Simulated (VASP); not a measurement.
# SiGe in VASP: single point with r2SCAN

Aim: the single point of SiGe with r2SCAN.

All numbers are computed with VASP 6.6.1; they aren't measurements. Logs are shortened: lines on timing, memory, paths and dates and some standing lists are left out, and cuts for length are marked.

## (1) The cell of the first run

The typed cell holds 4 atoms: a = 3.906 Å, b = 3.906 Å, c = 6.448 Å, α = 90.00°, β = 90.00°, γ = 120.00°.

## (2) Single point, r2SCAN

Input file POSCAR:

```
SiGe
1.0
    3.9055088201     -0.0000075106     -0.0001291348
   -1.9527609145      3.3823170596      0.0001165719
   -0.0002134514      0.0000992581      6.4476741782
Si Ge
2 2
Direct
    0.6669450229      0.3337659705      0.8745667629
    0.3330655571      0.6662320975      0.3745580229
    0.6663807562      0.3329009694      0.5004406021
    0.3336086638      0.6671009628      0.0004326121
```

Input file INCAR.step1:

```
ALGO = Normal
EDIFF = 1E-5
ENCUT = 550
GGA = PE
GGA_COMPAT = F
ISMEAR = 0
LASPH = T
LCHARG = F
LREAL = F
LWAVE = T
NBANDS = 26
NELM = 120
PREC = Accurate
SIGMA = 0.05
```

Input file INCAR.step2:

```
ALGO = Normal
EDIFF = 1E-6
ENCUT = 550
GGA_COMPAT = F
ISIF = 2
ISMEAR = 0
ISTART = 1
LASPH = T
LCHARG = F
LMIXTAU = T
LREAL = F
LWAVE = F
METAGGA = R2SCAN
NBANDS = 26
NELM = 120
PREC = Accurate
SIGMA = 0.05
```

Input file KPOINTS:

```
k-points
0
Gamma
  6 6 4
```

Potentials or basis: VASP PAW PBE potentials, release 64 (Si, Ge_d).

On the command line:

```
> cat potpaw_PBE.64/Si/POTCAR potpaw_PBE.64/Ge_d/POTCAR > POTCAR
> cp INCAR.step1 INCAR
> mpirun -np 1 vasp_std > vasp.out
> cp INCAR.step2 INCAR
> mpirun -np 1 vasp_std > vasp.out
```

OUTCAR:

```text
EDIFF = 1E-6
   ENCUT = 550
   ISIF = 2
   ISMEAR = 0
   ISTART = 1
   LASPH = T
   LREAL = F
   METAGGA = R2SCAN
   NELM = 120
   PREC = Accurate

 ion  position               nearest neighbor table
   1  0.667  0.334  0.875-   4 2.40   4 2.40   4 2.40   3 2.41
   2  0.333  0.666  0.375-   3 2.40   3 2.40   3 2.40   4 2.41
   3  0.666  0.333  0.500-   2 2.40   2 2.40   2 2.40   1 2.41
   4  0.334  0.667  0.000-   1 2.40   1 2.40   1 2.40   2 2.41

  LATTYP: Found a base centered monoclinic cell.
 ALAT       =    14.5623533455
 B/A-ratio  =     0.2681942852
 C/A-ratio  =     0.4427632011
 COS(beta)  =    -0.8855601683

  Lattice vectors:

 A1 = (   1.9529743659,  -3.3824163177,  -6.4477907501)
 A2 = (   3.9057222715,  -0.0001067687,  -6.4478033130)
 A3 = (  -0.0002134514,   0.0000992581,   6.4476741782)

Analysis of symmetry for initial positions (statically):
=====================================================================
 Subroutine PRICEL returns:
 Original cell was already a primitive cell.

 Routine SETGRP: Setting up the symmetry group for a
 base centered monoclinic supercell.

 Subroutine GETGRP returns: Found  1 space group operations
 (whereof  1 operations were pure point group operations)
 out of a pool of  4 trial point group operations.

The static configuration has the point symmetry C_1 .

Analysis of symmetry for dynamics (positions and initial velocities):
=====================================================================
 Subroutine PRICEL returns:
 Original cell was already a primitive cell.

 Routine SETGRP: Setting up the symmetry group for a
 base centered monoclinic supercell.

 Subroutine GETGRP returns: Found  1 space group operations
 (whereof  1 operations were pure point group operations)
 out of a pool of  4 trial point group operations.

The dynamic configuration has the point symmetry C_1 .

 Subroutine INISYM returns: Found  1 space group operations
 (whereof  1 operations are pure point group operations),
 and found     1 'primitive' translations

----------------------------------------------------------------------------------------

                                     Primitive cell

  volume of cell :      85.1715

  direct lattice vectors                    reciprocal lattice vectors
     3.905508820 -0.000007511 -0.000129135     0.256048868  0.147828312  0.000006201
    -1.952760915  3.382317060  0.000116572     0.000000568  0.295655639 -0.000004551
    -0.000213451  0.000099258  6.447674178     0.000005128 -0.000002385  0.155094686

  length of vectors
     3.905508822  3.905552956  6.447674182     0.295658980  0.295655639  0.155094686

  position of ions in fractional coordinates (direct lattice)
     0.666945023  0.333765970  0.874566763
     0.333065557  0.666232098  0.374558023
     0.666380756  0.332900969  0.500440602
     0.333608664  0.667100963  0.000432612

  ion indices of the primitive-cell ions
   primitive index   ion index
                 1           1
                 2           2
                 3           3
                 4           4

----------------------------------------------------------------------------------------

 KPOINTS: k-points

Automatic generation of k-mesh.
 Grid dimensions read from file:
 generate k-points for:    6    6    4

 Generating k-lattice:

  Cartesian coordinates                     Fractional coordinates (reciprocal lattice)
     0.042674811  0.024638052  0.000001033     0.166666667  0.000000000  0.000000000
     0.000000095  0.049275940 -0.000000759    -0.000000000  0.166666667  0.000000000
     0.000001282 -0.000000596  0.038773671     0.000000000 -0.000000000  0.250000000

  Length of vectors
     0.049276497  0.049275940  0.038773671

  Shift w.r.t. Gamma in fractional coordinates (k-lattice)
     0.000000000  0.000000000  0.000000000

 Subroutine IBZKPT returns following result:
 ===========================================

 Found     76 irreducible k-points:

 Following reciprocal coordinates:
            Coordinates               Weight
  0.000000  0.000000  0.000000      1.000000
  0.166667 -0.000000  0.000000      2.000000
  0.000000  0.166667 -0.000000      2.000000
  0.333333  0.000000  0.000000      2.000000
 -0.000000  0.333333  0.000000      2.000000
  0.500000  0.000000  0.000000      1.000000
[... 16 lines left out ...]
  0.000000  0.166667 -0.250000      2.000000
  0.333333  0.000000  0.250000      2.000000
 [... further k-points ...]
   k-points           NKPTS =     76   k-points in BZ     NKDIM =     76   number of bands    NBANDS=     26
   number of dos      NEDOS =    301   number of ions     NIONS =      4
   total plane-waves  NPLWV =  45000
   dimension x,y,z NGX =    30 NGY =   30 NGZ =   50
   dimension x,y,z NGXF=    60 NGYF=   60 NGZF=  100
   ions per type =               2   2
   NGX,Y,Z   is equivalent  to a cutoff of  12.77, 12.77, 12.89 a.u.
   NGXF,Y,Z  is equivalent  to a cutoff of  25.54, 25.54, 25.78 a.u.
 SYSTEM =  unknown system
   PREC   = accura    normal or accurate (medium, high low for compatibility)
   ISTART =      1    job   : 0-new  1-cont  2-samecut
   ICHARG =      0    charge: 1-file 2-atom 10-const
   ISPIN  =      1    spin polarized calculation?
   LNONCOLLINEAR =      F non collinear calculations
   LSORBIT =      F    spin-orbit coupling
   LASPH  =      T    aspherical Exc in radial PAW
   ENCUT  =  550.0 eV  40.42 Ry    6.36 a.u.   7.47  7.47 12.33*2*pi/ulx,y,z
   NELM   =    120;   NELMIN=  2; NELMDL=  0     # of ELM steps
   EDIFF  = 0.1E-05   stopping-criterion for ELM
   LREAL  =      F    real-space projection
   EDIFFG = 0.1E-04   stopping-criterion for IOM
   NSW    =      0    number of steps for IOM
   IBRION =     -1    ionic relax: 0-MD 1-quasi-New 2-CG
   NFREE  =      0    steps in history (QN), initial steepest desc. (CG)
   ISIF   =      2    stress and relaxation
   ISYM   =      2    0-nonsym 1-usesym 2-fastsym
   POTIM  = 0.5000    time-step for ionic-motion
   TEBEG  =    0.0;   TEEND  =   0.0 temperature during run
   PSTRESS=    0.0 pullay stress
   NELECT =      36.0000    total number of electrons
   NUPDOWN=      -1.0000    fix difference up-down
   EMIN   =  10.00;   EMAX   =-10.00  energy-range for DOS
   EFERMI =   0.00;   METHOD = LEGACY
   ISMEAR =     0;   SIGMA  =   0.05  broadening in eV -4-tet -1-fermi 0-gaus
   EFERMI_NEDOS =   21; number of points for ismear=-14 and -15
   IALGO  =     38    algorithm
   IMIX   =      4    mixing-type and parameters
     AMIX     =   0.40;   BMIX     =  1.00
     AMIX_MAG =   1.60;   BMIX_MAG =  1.00
  volume/ion in A,a.u.               =      21.29       143.69
  Fermi-wavevector in a.u.,A,eV,Ry     =   1.228601  2.321719 20.537451  1.509460
  Thomas-Fermi vector in A             =   2.363520
   LORBIT       =      0    0 simple, 1 ext, 2 COOP (PROOUT), +10 PAW based schemes
   METAGGA = R2SCAN    functional components
   LHFCALC =     F    Hartree Fock is set to
   AEXX    =    0.0000 exact exchange contribution
   IVDW    =     0    specifies the selected vdW correction
   LEPSILON=     F    determine dielectric tensor
   LRPA    =     F    only Hartree local field effects (RPA)
 non-spin polarized calculation
 Gauss-broadening in eV      SIGMA  =   0.05
  energy-cutoff  :      550.00
  volume of cell :       85.17
 maximum number of plane-waves:      2539
 NGX is ok and might be reduce to    30
   NGX = 15   NGY = 15   NGZ = 25

 number of electron      36.0000013 magnetization

 Free energy of the ion-electron system (eV)
  ---------------------------------------------------
  ext. energy  EPLUGINS =         0.00000000
  ---------------------------------------------------
  free energy    TOTEN  =       -45.14771356 eV

  energy without entropy =      -45.14771356  energy(sigma->0) =      -45.14771356

 E-fermi :   5.8028     XC(G=0): -10.3730

 val. band max:        5.4808880086   @ k =   0.0000   0.0000   0.0000
 cond. band min:       6.1364642318   @ k =  -0.0000   0.5000  -0.0000
 fundamental gap:      0.6555762233
 Fermi energy:         5.8028467110

 k-point     1 :       0.0000    0.0000    0.0000
  band No.  band energies     occupation
      1     -19.7430      2.00000
      2     -19.7428      2.00000
      3     -19.7378      2.00000
      4     -19.7378      2.00000
      5     -19.7345      2.00000
      6     -19.7344      2.00000
[... 18 lines left out ...]
     25      10.0638      0.00000
     26      12.4367      0.00000

 k-point     2 :       0.1667   -0.0000    0.0000
  band No.  band energies     occupation
      1     -19.7431      2.00000
      2     -19.7414      2.00000
      3     -19.7384      2.00000
      4     -19.7363      2.00000
      5     -19.7337      2.00000
      6     -19.7326      2.00000
[... 18 lines left out ...]
     25      11.1107      0.00000
     26      11.2593      0.00000

 k-point     3 :       0.0000    0.1667   -0.0000
  band No.  band energies     occupation
      1     -19.7432      2.00000
      2     -19.7413      2.00000
      3     -19.7383      2.00000
      4     -19.7364      2.00000
      5     -19.7337      2.00000
      6     -19.7327      2.00000
[... 18 lines left out ...]
     25      11.1083      0.00000
     26      11.2599      0.00000

 k-point     4 :       0.3333    0.0000    0.0000
  band No.  band energies     occupation
      1     -19.7449      2.00000
      2     -19.7398      2.00000
      3     -19.7381      2.00000
      4     -19.7340      2.00000
      5     -19.7311      2.00000
      6     -19.7292      2.00000
[... 18 lines left out ...]
     25      12.6688      0.00000
     26      13.4276      0.00000

 k-point     5 :      -0.0000    0.3333    0.0000
  band No.  band energies     occupation
      1     -19.7450      2.00000
      2     -19.7398      2.00000
      3     -19.7381      2.00000
      4     -19.7340      2.00000
      5     -19.7311      2.00000
      6     -19.7293      2.00000
[... 18 lines left out ...]
     25      12.6738      0.00000
     26      13.4244      0.00000

 k-point     6 :       0.5000    0.0000    0.0000
  band No.  band energies     occupation
      1     -19.7460      2.00000
      2     -19.7405      2.00000
      3     -19.7367      2.00000
      4     -19.7331      2.00000
      5     -19.7296      2.00000
      6     -19.7277      2.00000
[... 427 lines left out ...]
 k-point    21 :      -0.0000    0.0000    0.2500
  band No.  band energies     occupation
      1     -19.7429      2.00000
      2     -19.7427      2.00000
      3     -19.7374      2.00000
      4     -19.7374      2.00000
      5     -19.7350      2.00000
      6     -19.7350      2.00000
[... 18 lines left out ...]
     25       9.6336      0.00000
     26      13.0471      0.00000

 k-point    22 :       0.1667   -0.0000    0.2500
  band No.  band energies     occupation
      1     -19.7430      2.00000
      2     -19.7420      2.00000
      3     -19.7374      2.00000
      4     -19.7358      2.00000
      5     -19.7343      2.00000
      6     -19.7332      2.00000
[... 18 lines left out ...]
     25      10.7952      0.00000
     26      12.0481      0.00000

 k-point    23 :       0.0000    0.1667   -0.2500
  band No.  band energies     occupation
      1     -19.7430      2.00000
      2     -19.7420      2.00000
      3     -19.7373      2.00000
      4     -19.7358      2.00000
      5     -19.7342      2.00000
      6     -19.7332      2.00000
[... 18 lines left out ...]
     25      10.7956      0.00000
     26      12.0485      0.00000

 k-point    24 :       0.3333    0.0000    0.2500
  band No.  band energies     occupation
      1     -19.7446      2.00000
      2     -19.7419      2.00000
      3     -19.7359      2.00000
      4     -19.7332      2.00000
      5     -19.7318      2.00000
      6     -19.7299      2.00000
[... 18 lines left out ...]
     25      13.0312      0.00000
     26      13.2240      0.00000

 [... further k-points ...]
[... 5 lines left out ...]
  --------------------------------------------------------------------------------------
  -------------------------------------------------------------------------------------
  Total        0.0115101      0.0093294      0.0105370     -0.0002379     -0.0010770      0.0026867
  in kB        0.2165194      0.1754977      0.1982143     -0.0044755     -0.0202603      0.0505408
  external PRESSURE =       0.1967438 kB  Pullay stress =       0.0000000 kB

 VOLUME and BASIS-vectors are now :
 -----------------------------------------------------------------------------
  energy-cutoff  :      550.00
  volume of cell :       85.17
      direct lattice vectors                 reciprocal lattice vectors
     3.905508820 -0.000007511 -0.000129135     0.256048868  0.147828312  0.000006201
    -1.952760915  3.382317060  0.000116572     0.000000568  0.295655639 -0.000004551
    -0.000213451  0.000099258  6.447674178     0.000005128 -0.000002385  0.155094686

 POSITION                                       TOTAL-FORCE (eV/Angst)
 -----------------------------------------------------------------------------------
      1.95281      1.12898      5.63887        -0.000942     -0.001677      0.006776
     -0.00028      2.25344      2.41506        -0.001007      0.002213      0.007620
      1.95237      1.12602      3.22663         0.001593      0.001355     -0.007572
      0.00022      2.25634      0.00282         0.000356     -0.001891     -0.006823
 -----------------------------------------------------------------------------------
    total drift:                                0.000010     -0.000000     -0.019200

  FREE ENERGIE OF THE ION-ELECTRON SYSTEM (eV)
  ---------------------------------------------------
  free  energy   TOTEN  =       -45.1477135597 eV

  energy  without entropy=      -45.1477135597  energy(sigma->0) =      -45.14771356
```

Run time: 8.7 min. Hardware: 1 thread of Oxide Virtual Turin-like, shared host; peak memory 0.27 GiB.

Results:

```yaml
Free_energy: -45.1477 eV
Pressure: 0.0 GPa
Largest_force: 0.008 eV/Å
Band_gap_on_the_k_mesh: 0.66 eV (least direct gap 0.77 eV)
```

Forces in eV/Å, atoms in the order of the input:
```
Si  -0.001 -0.002  0.007
Si  -0.001  0.002  0.008
Ge   0.002  0.001 -0.008
Ge   0.000 -0.002 -0.007
```

Caveat: semilocal functionals underestimate gaps, and a narrow one can read as zero; the PAW data sets were made with another functional, which shifts forces and pressure a little.
